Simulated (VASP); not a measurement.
# MgAl2C2 (MgAl2C2 (P-3m1)) (P-3m1) in VASP: single point with r2SCAN

Aim: the single point of MgAl2C2 (MgAl2C2 (P-3m1)) with r2SCAN.

All numbers are computed with VASP 6.6.1; they aren't measurements. Logs are shortened: lines on timing, memory, paths and dates and some standing lists are left out, and cuts for length are marked.

## Step 1: The cell of the first run

Symmetry: P-3m1, No. 164, trigonal system. The conventional cell has a = 3.373 Å, b = 3.373 Å, c = 5.784 Å, α = 90.00°, β = 90.00°, γ = 120.00°. Mg (site symmetry -3m) has 6 C at 2.51 Å and 6 Al at 2.81 Å within 3.3 Å. Within 2.6 Å of Al (site symmetry 3m) lie 4 C at 2.00 to 2.17 Å and 3 Al at 2.60 Å. C (site symmetry 3m) has 4 Al at 2.00 to 2.17 Å and 3 Mg at 2.51 Å within 2.6 Å.

## Step 2: Single point, r2SCAN

POSCAR

```
MgAl2C2
1.0
    3.3727262593      0.0000000000      0.0000000000
   -1.6863631297      2.9208666206      0.0000000000
    0.0000000000      0.0000000000      5.7843158200
Mg Al C
1 2 2
Direct
    0.0000000000      0.0000000000      0.0000000000
    0.6666666667      0.3333333333      0.3511995321
    0.3333333333      0.6666666667      0.6488004679
    0.3333333333      0.6666666667      0.2731517503
    0.6666666667      0.3333333333      0.7268482497
```

INCAR.step1

```
SYSTEM = MgAl2C2
PREC = Accurate ; ENCUT = 520
ISMEAR = -1 ; SIGMA = 0.01
LREAL = .FALSE. ; LASPH = .TRUE.
NELM = 60 ; ISYM = 0
NBANDS = 16 ; GGA = PE
ALGO = Normal ; EDIFF = 1E-4
LWAVE = .TRUE. ; LCHARG = .FALSE.
```

INCAR.step2

```
SYSTEM = MgAl2C2
PREC = Accurate ; ENCUT = 520
EDIFF = 1E-6 ; ISMEAR = -1
SIGMA = 0.01 ; LREAL = .FALSE.
LASPH = .TRUE. ; NELM = 60
ALGO = Normal ; ISIF = 2
LWAVE = .FALSE. ; LCHARG = .TRUE.
METAGGA = R2SCAN ; LMIXTAU = .TRUE.
LELF = .TRUE. ; LVHAR = .TRUE.
ISYM = 0 ; NBANDS = 16
ISTART = 1
```

KPOINTS

```
Automatic mesh
0
Gamma
  6 6 4
  0.5 0.5 0.5
```

Potentials or basis: VASP PAW PBE potentials, release 64 (Mg, Al, C).

Run with:

```bash
> cat potpaw_PBE.64/Mg/POTCAR potpaw_PBE.64/Al/POTCAR potpaw_PBE.64/C/POTCAR > POTCAR
> cp INCAR.step1 INCAR
> mpirun -np 1 vasp_std > vasp.out
> cp INCAR.step2 INCAR
> mpirun -np 1 vasp_std > vasp.out
```

OUTCAR:

```text
SYSTEM = MgAl2C2
   PREC = Accurate
   ENCUT = 520
   EDIFF = 1E-6
   ISMEAR = -1
   LREAL = .FALSE.
   LASPH = .TRUE.
   NELM = 60
   ISIF = 2
   METAGGA = R2SCAN
   ISYM = 0
   ISTART = 1

 ion  position               nearest neighbor table
   1  0.000  0.000  0.000-   4 2.51   5 2.51   5 2.51   4 2.51   5 2.51   4 2.51   2 2.81   3 2.81
                             3 2.81   2 2.81   2 2.81   3 2.81
   2  0.667  0.333  0.351-   4 2.00   4 2.00   4 2.00   5 2.17   3 2.60   3 2.60   3 2.60   1 2.81
                             1 2.81   1 2.81
   3  0.333  0.667  0.649-   5 2.00   5 2.00   5 2.00   4 2.17   2 2.60   2 2.60   2 2.60   1 2.81
                             1 2.81   1 2.81
   4  0.333  0.667  0.273-   2 2.00   2 2.00   2 2.00   3 2.17   1 2.51   1 2.51   1 2.51
   5  0.667  0.333  0.727-   3 2.00   3 2.00   3 2.00   2 2.17   1 2.51   1 2.51   1 2.51

IMPORTANT INFORMATION: All symmetrisations will be switched off!
NOSYMM: (Re-)initialisation of all symmetry stuff for point group C_1.

----------------------------------------------------------------------------------------

                                     Primitive cell

  volume of cell :      56.9829

  direct lattice vectors                    reciprocal lattice vectors
     3.372726259  0.000000000  0.000000000     0.296496046  0.171182072  0.000000000
    -1.686363130  2.920866621  0.000000000     0.000000000  0.342364144  0.000000000
     0.000000000  0.000000000  5.784315820     0.000000000  0.000000000  0.172881293

  length of vectors
     3.372726259  3.372726259  5.784315820     0.342364144  0.342364144  0.172881293

  position of ions in fractional coordinates (direct lattice)
     0.000000000  0.000000000  0.000000000
     0.666666667  0.333333333  0.351199532
     0.333333333  0.666666667  0.648800468
     0.333333333  0.666666667  0.273151750
     0.666666667  0.333333333  0.726848250

  ion indices of the primitive-cell ions
   primitive index   ion index
                 1           1
                 2           2
                 3           3
                 4           4
                 5           5

----------------------------------------------------------------------------------------

 KPOINTS: Automatic mesh

Automatic generation of k-mesh.
 Grid dimensions read from file:
 generate k-points for:    6    6    4

 Generating k-lattice:

  Cartesian coordinates                     Fractional coordinates (reciprocal lattice)
     0.049416008  0.028530345  0.000000000     0.166666667  0.000000000  0.000000000
     0.000000000  0.057060691  0.000000000     0.000000000  0.166666667  0.000000000
     0.000000000  0.000000000  0.043220323     0.000000000  0.000000000  0.250000000

  Length of vectors
     0.057060691  0.057060691  0.043220323

  Shift w.r.t. Gamma in fractional coordinates (k-lattice)
     0.500000000  0.500000000  0.500000000

 Subroutine IBZKPT returns following result:
 ===========================================

 Found    216 irreducible k-points:

 Following reciprocal coordinates:
            Coordinates               Weight
  0.083333  0.083333  0.125000      2.000000
 -0.083333  0.166667  0.125000      2.000000
 -0.166667  0.083333  0.125000      2.000000
 -0.083333 -0.083333  0.125000      2.000000
  0.083333 -0.166667  0.125000      2.000000
  0.166667 -0.083333  0.125000      2.000000
[... 16 lines left out ...]
  0.083333  0.500000  0.125000      2.000000
  0.500000 -0.416667  0.125000      2.000000
 [... further k-points ...]
   k-points           NKPTS =    216   k-points in BZ     NKDIM =    216   number of bands    NBANDS=     16
   number of dos      NEDOS =    301   number of ions     NIONS =      5
   total plane-waves  NPLWV =  37632
   dimension x,y,z NGX =    28 NGY =   28 NGZ =   48
   dimension x,y,z NGXF=    56 NGYF=   56 NGZF=   96
   ions per type =               1   2   2
   NGX,Y,Z   is equivalent  to a cutoff of  13.80, 13.80, 13.80 a.u.
   NGXF,Y,Z  is equivalent  to a cutoff of  27.60, 27.60, 27.59 a.u.
 SYSTEM =  MgAl2C2
   PREC   = accura    normal or accurate (medium, high low for compatibility)
   ISTART =      1    job   : 0-new  1-cont  2-samecut
   ICHARG =      0    charge: 1-file 2-atom 10-const
   ISPIN  =      1    spin polarized calculation?
   LNONCOLLINEAR =      F non collinear calculations
   LSORBIT =      F    spin-orbit coupling
   LASPH  =      T    aspherical Exc in radial PAW
   ENCUT  =  520.0 eV  38.22 Ry    6.18 a.u.   6.27  6.27 10.75*2*pi/ulx,y,z
   NELM   =     60;   NELMIN=  2; NELMDL=  0     # of ELM steps
   EDIFF  = 0.1E-05   stopping-criterion for ELM
   LREAL  =      F    real-space projection
   EDIFFG = 0.1E-04   stopping-criterion for IOM
   NSW    =      0    number of steps for IOM
   IBRION =     -1    ionic relax: 0-MD 1-quasi-New 2-CG
   NFREE  =      0    steps in history (QN), initial steepest desc. (CG)
   ISIF   =      2    stress and relaxation
   ISYM   =      0    0-nonsym 1-usesym 2-fastsym
   POTIM  = 0.5000    time-step for ionic-motion
   TEBEG  =    0.0;   TEEND  =   0.0 temperature during run
   PSTRESS=    0.0 pullay stress
   NELECT =      16.0000    total number of electrons
   NUPDOWN=      -1.0000    fix difference up-down
   EMIN   =  10.00;   EMAX   =-10.00  energy-range for DOS
   EFERMI =   0.00;   METHOD = LEGACY
   ISMEAR =    -1;   SIGMA  =   0.01  broadening in eV -4-tet -1-fermi 0-gaus
   EFERMI_NEDOS =   21; number of points for ismear=-14 and -15
   IALGO  =     38    algorithm
   IMIX   =      4    mixing-type and parameters
     AMIX     =   0.40;   BMIX     =  1.00
     AMIX_MAG =   1.60;   BMIX_MAG =  1.00
  volume/ion in A,a.u.               =      11.40        76.91
  Fermi-wavevector in a.u.,A,eV,Ry     =   1.072013  2.025810 15.635965  1.149211
  Thomas-Fermi vector in A             =   2.207770
   LORBIT       =      0    0 simple, 1 ext, 2 COOP (PROOUT), +10 PAW based schemes
   METAGGA = R2SCAN    functional components
   LHFCALC =     F    Hartree Fock is set to
   AEXX    =    0.0000 exact exchange contribution
   IVDW    =     0    specifies the selected vdW correction
   LEPSILON=     F    determine dielectric tensor
   LRPA    =     F    only Hartree local field effects (RPA)
 non-spin polarized calculation
  energy-cutoff  :      520.00
  volume of cell :       56.98
 maximum number of plane-waves:      1549
 NGX is ok and might be reduce to    28
   NGX = 13   NGY = 13   NGZ = 21

 number of electron      16.0000000 magnetization

 Free energy of the ion-electron system (eV)
  ---------------------------------------------------
  ext. energy  EPLUGINS =         0.00000000
  ---------------------------------------------------
  free energy    TOTEN  =       -38.53373785 eV

  energy without entropy =      -38.53373785  energy(sigma->0) =      -38.53373785

 E-fermi :   6.6868     XC(G=0): -11.2833

 val. band max:        6.4505418679   @ k =  -0.0833   0.1667   0.1250
 cond. band min:       8.9616940313   @ k =   0.0000  -0.4167   0.3750
 fundamental gap:      2.5111521635
 Fermi energy:         6.6867647181

 k-point     1 :       0.0833    0.0833    0.1250
  band No.  band energies     occupation
      1      -7.0220      2.00000
      2      -4.6409      2.00000
      3       0.5569      2.00000
      4       4.0590      2.00000
      5       4.8106      2.00000
      6       5.4999      2.00000
[... 8 lines left out ...]
     15      15.3455      0.00000
     16      15.8466      0.00000

 k-point     2 :      -0.0833    0.1667    0.1250
  band No.  band energies     occupation
      1      -7.0220      2.00000
      2      -4.6409      2.00000
      3       0.5569      2.00000
      4       4.0590      2.00000
      5       4.8106      2.00000
      6       5.4999      2.00000
[... 8 lines left out ...]
     15      15.3455      0.00000
     16      15.8466      0.00000

 k-point     3 :      -0.1667    0.0833    0.1250
  band No.  band energies     occupation
      1      -7.0220      2.00000
      2      -4.6409      2.00000
      3       0.5569      2.00000
      4       4.0590      2.00000
      5       4.8106      2.00000
      6       5.4999      2.00000
[... 8 lines left out ...]
     15      15.3455      0.00000
     16      15.8466      0.00000

 k-point     4 :      -0.0833   -0.0833    0.1250
  band No.  band energies     occupation
      1      -7.0220      2.00000
      2      -4.6409      2.00000
      3       0.5569      2.00000
      4       4.0590      2.00000
      5       4.8106      2.00000
      6       5.4999      2.00000
[... 8 lines left out ...]
     15      15.3455      0.00000
     16      15.8466      0.00000

 k-point     5 :       0.0833   -0.1667    0.1250
  band No.  band energies     occupation
      1      -7.0220      2.00000
      2      -4.6409      2.00000
      3       0.5569      2.00000
      4       4.0590      2.00000
      5       4.8106      2.00000
      6       5.4999      2.00000
[... 8 lines left out ...]
     15      15.3455      0.00000
     16      15.8466      0.00000

 k-point     6 :       0.1667   -0.0833    0.1250
  band No.  band energies     occupation
      1      -7.0220      2.00000
      2      -4.6409      2.00000
      3       0.5569      2.00000
      4       4.0590      2.00000
      5       4.8106      2.00000
      6       5.4999      2.00000
[... 8 lines left out ...]
     15      15.3455      0.00000
     16      15.8466      0.00000

 k-point     7 :       0.2500    0.0833    0.1250
  band No.  band energies     occupation
      1      -6.0945      2.00000
      2      -4.0567      2.00000
      3       1.3402      2.00000
      4       1.9559      2.00000
      5       2.9579      2.00000
      6       4.2552      2.00000
[... 8 lines left out ...]
     15      16.3284      0.00000
     16      16.9550      0.00000

 k-point     8 :      -0.0833    0.3333    0.1250
  band No.  band energies     occupation
      1      -6.0967      2.00000
      2      -4.0491      2.00000
      3       1.2437      2.00000
      4       2.0139      2.00000
      5       3.0575      2.00000
      6       4.2131      2.00000
[... 8 lines left out ...]
     15      16.2426      0.00000
     16      17.3923      0.00000

 k-point     9 :      -0.3333    0.2500    0.1250
  band No.  band energies     occupation
      1      -6.0945      2.00000
      2      -4.0567      2.00000
      3       1.3402      2.00000
      4       1.9559      2.00000
      5       2.9579      2.00000
      6       4.2552      2.00000
[... 8 lines left out ...]
     15      16.3284      0.00000
     16      16.9550      0.00000
[... 172 lines left out ...]
 k-point    19 :       0.4167    0.0833    0.1250
  band No.  band energies     occupation
      1      -4.8625      2.00000
      2      -3.8521      2.00000
      3       0.3013      2.00000
      4       1.4210      2.00000
      5       2.9555      2.00000
      6       3.6465      2.00000
[... 8 lines left out ...]
     15      16.3832      0.00000
     16      18.6807      0.00000

 k-point    20 :      -0.0833    0.5000    0.1250
  band No.  band energies     occupation
      1      -4.8681      2.00000
      2      -3.8407      2.00000
      3       0.2635      2.00000
      4       1.4412      2.00000
      5       3.0436      2.00000
      6       3.5781      2.00000
[... 8 lines left out ...]
     15      16.8913      0.00000
     16      18.4369      0.00000

 k-point    21 :       0.5000    0.4167    0.1250
  band No.  band energies     occupation
      1      -4.8625      2.00000
      2      -3.8521      2.00000
      3       0.3013      2.00000
      4       1.4210      2.00000
      5       2.9555      2.00000
      6       3.6465      2.00000
[... 8 lines left out ...]
     15      16.3833      0.00000
     16      18.6807      0.00000

 k-point    22 :      -0.4167   -0.0833    0.1250
  band No.  band energies     occupation
      1      -4.8681      2.00000
      2      -3.8407      2.00000
      3       0.2635      2.00000
      4       1.4412      2.00000
      5       3.0436      2.00000
      6       3.5781      2.00000
[... 8 lines left out ...]
     15      16.8913      0.00000
     16      18.4369      0.00000

 k-point    23 :       0.0833    0.5000    0.1250
  band No.  band energies     occupation
      1      -4.8625      2.00000
      2      -3.8521      2.00000
      3       0.3013      2.00000
      4       1.4210      2.00000
      5       2.9555      2.00000
      6       3.6465      2.00000
[... 8 lines left out ...]
     15      16.3832      0.00000
     16      18.6807      0.00000

 k-point    24 :       0.5000   -0.4167    0.1250
  band No.  band energies     occupation
      1      -4.8681      2.00000
      2      -3.8407      2.00000
      3       0.2635      2.00000
      4       1.4412      2.00000
      5       3.0436      2.00000
      6       3.5781      2.00000
[... 8 lines left out ...]
     15      16.8913      0.00000
     16      18.4369      0.00000

 [... further k-points ...]
[... 5 lines left out ...]
  --------------------------------------------------------------------------------------
  -------------------------------------------------------------------------------------
  Total       -0.0308253     -0.0308186     -0.0017728      0.0000058     -0.0000041      0.0000071
  in kB       -0.8667083     -0.8665195     -0.0498444      0.0001639     -0.0001154      0.0001999
  external PRESSURE =      -0.5943574 kB  Pullay stress =       0.0000000 kB

 VOLUME and BASIS-vectors are now :
 -----------------------------------------------------------------------------
  energy-cutoff  :      520.00
  volume of cell :       56.98
      direct lattice vectors                 reciprocal lattice vectors
     3.372726259  0.000000000  0.000000000     0.296496046  0.171182072  0.000000000
    -1.686363130  2.920866621  0.000000000     0.000000000  0.342364144  0.000000000
     0.000000000  0.000000000  5.784315820     0.000000000  0.000000000  0.172881293

 POSITION                                       TOTAL-FORCE (eV/Angst)
 -----------------------------------------------------------------------------------
      0.00000      0.00000      0.00000         0.000000     -0.000000     -0.000000
      1.68636      0.97362      2.03145         0.000001     -0.000000      0.002723
     -0.00000      1.94724      3.75287        -0.000001      0.000000     -0.002723
     -0.00000      1.94724      1.58000        -0.000004      0.000003     -0.217648
      1.68636      0.97362      4.20432         0.000004     -0.000003      0.217648
 -----------------------------------------------------------------------------------
    total drift:                               -0.000000      0.000000     -0.000000

  FREE ENERGIE OF THE ION-ELECTRON SYSTEM (eV)
  ---------------------------------------------------
  free  energy   TOTEN  =       -38.5337378506 eV

  energy  without entropy=      -38.5337378506  energy(sigma->0) =      -38.53373785
```

Run time: 9 min. Hardware: 1 thread of AMD EPYC 9R14 (Zen 4), shared host; peak memory 0.32 GiB.

Results:

```yaml
Free_energy: -38.5337 eV
Pressure: -0.1 GPa
Largest_force: 0.218 eV/Å
Band_gap_on_the_k_mesh: 2.51 eV, indirect (least direct gap 3.52 eV)
```

Forces on the atoms (eV/Å):
```
Mg   0.000  0.000  0.000
Al   0.000  0.000  0.003
Al   0.000  0.000 -0.003
C    0.000  0.000 -0.218
C    0.000  0.000  0.218
```

Caveat: the PAW data sets were made with another functional, which shifts forces and pressure a little.
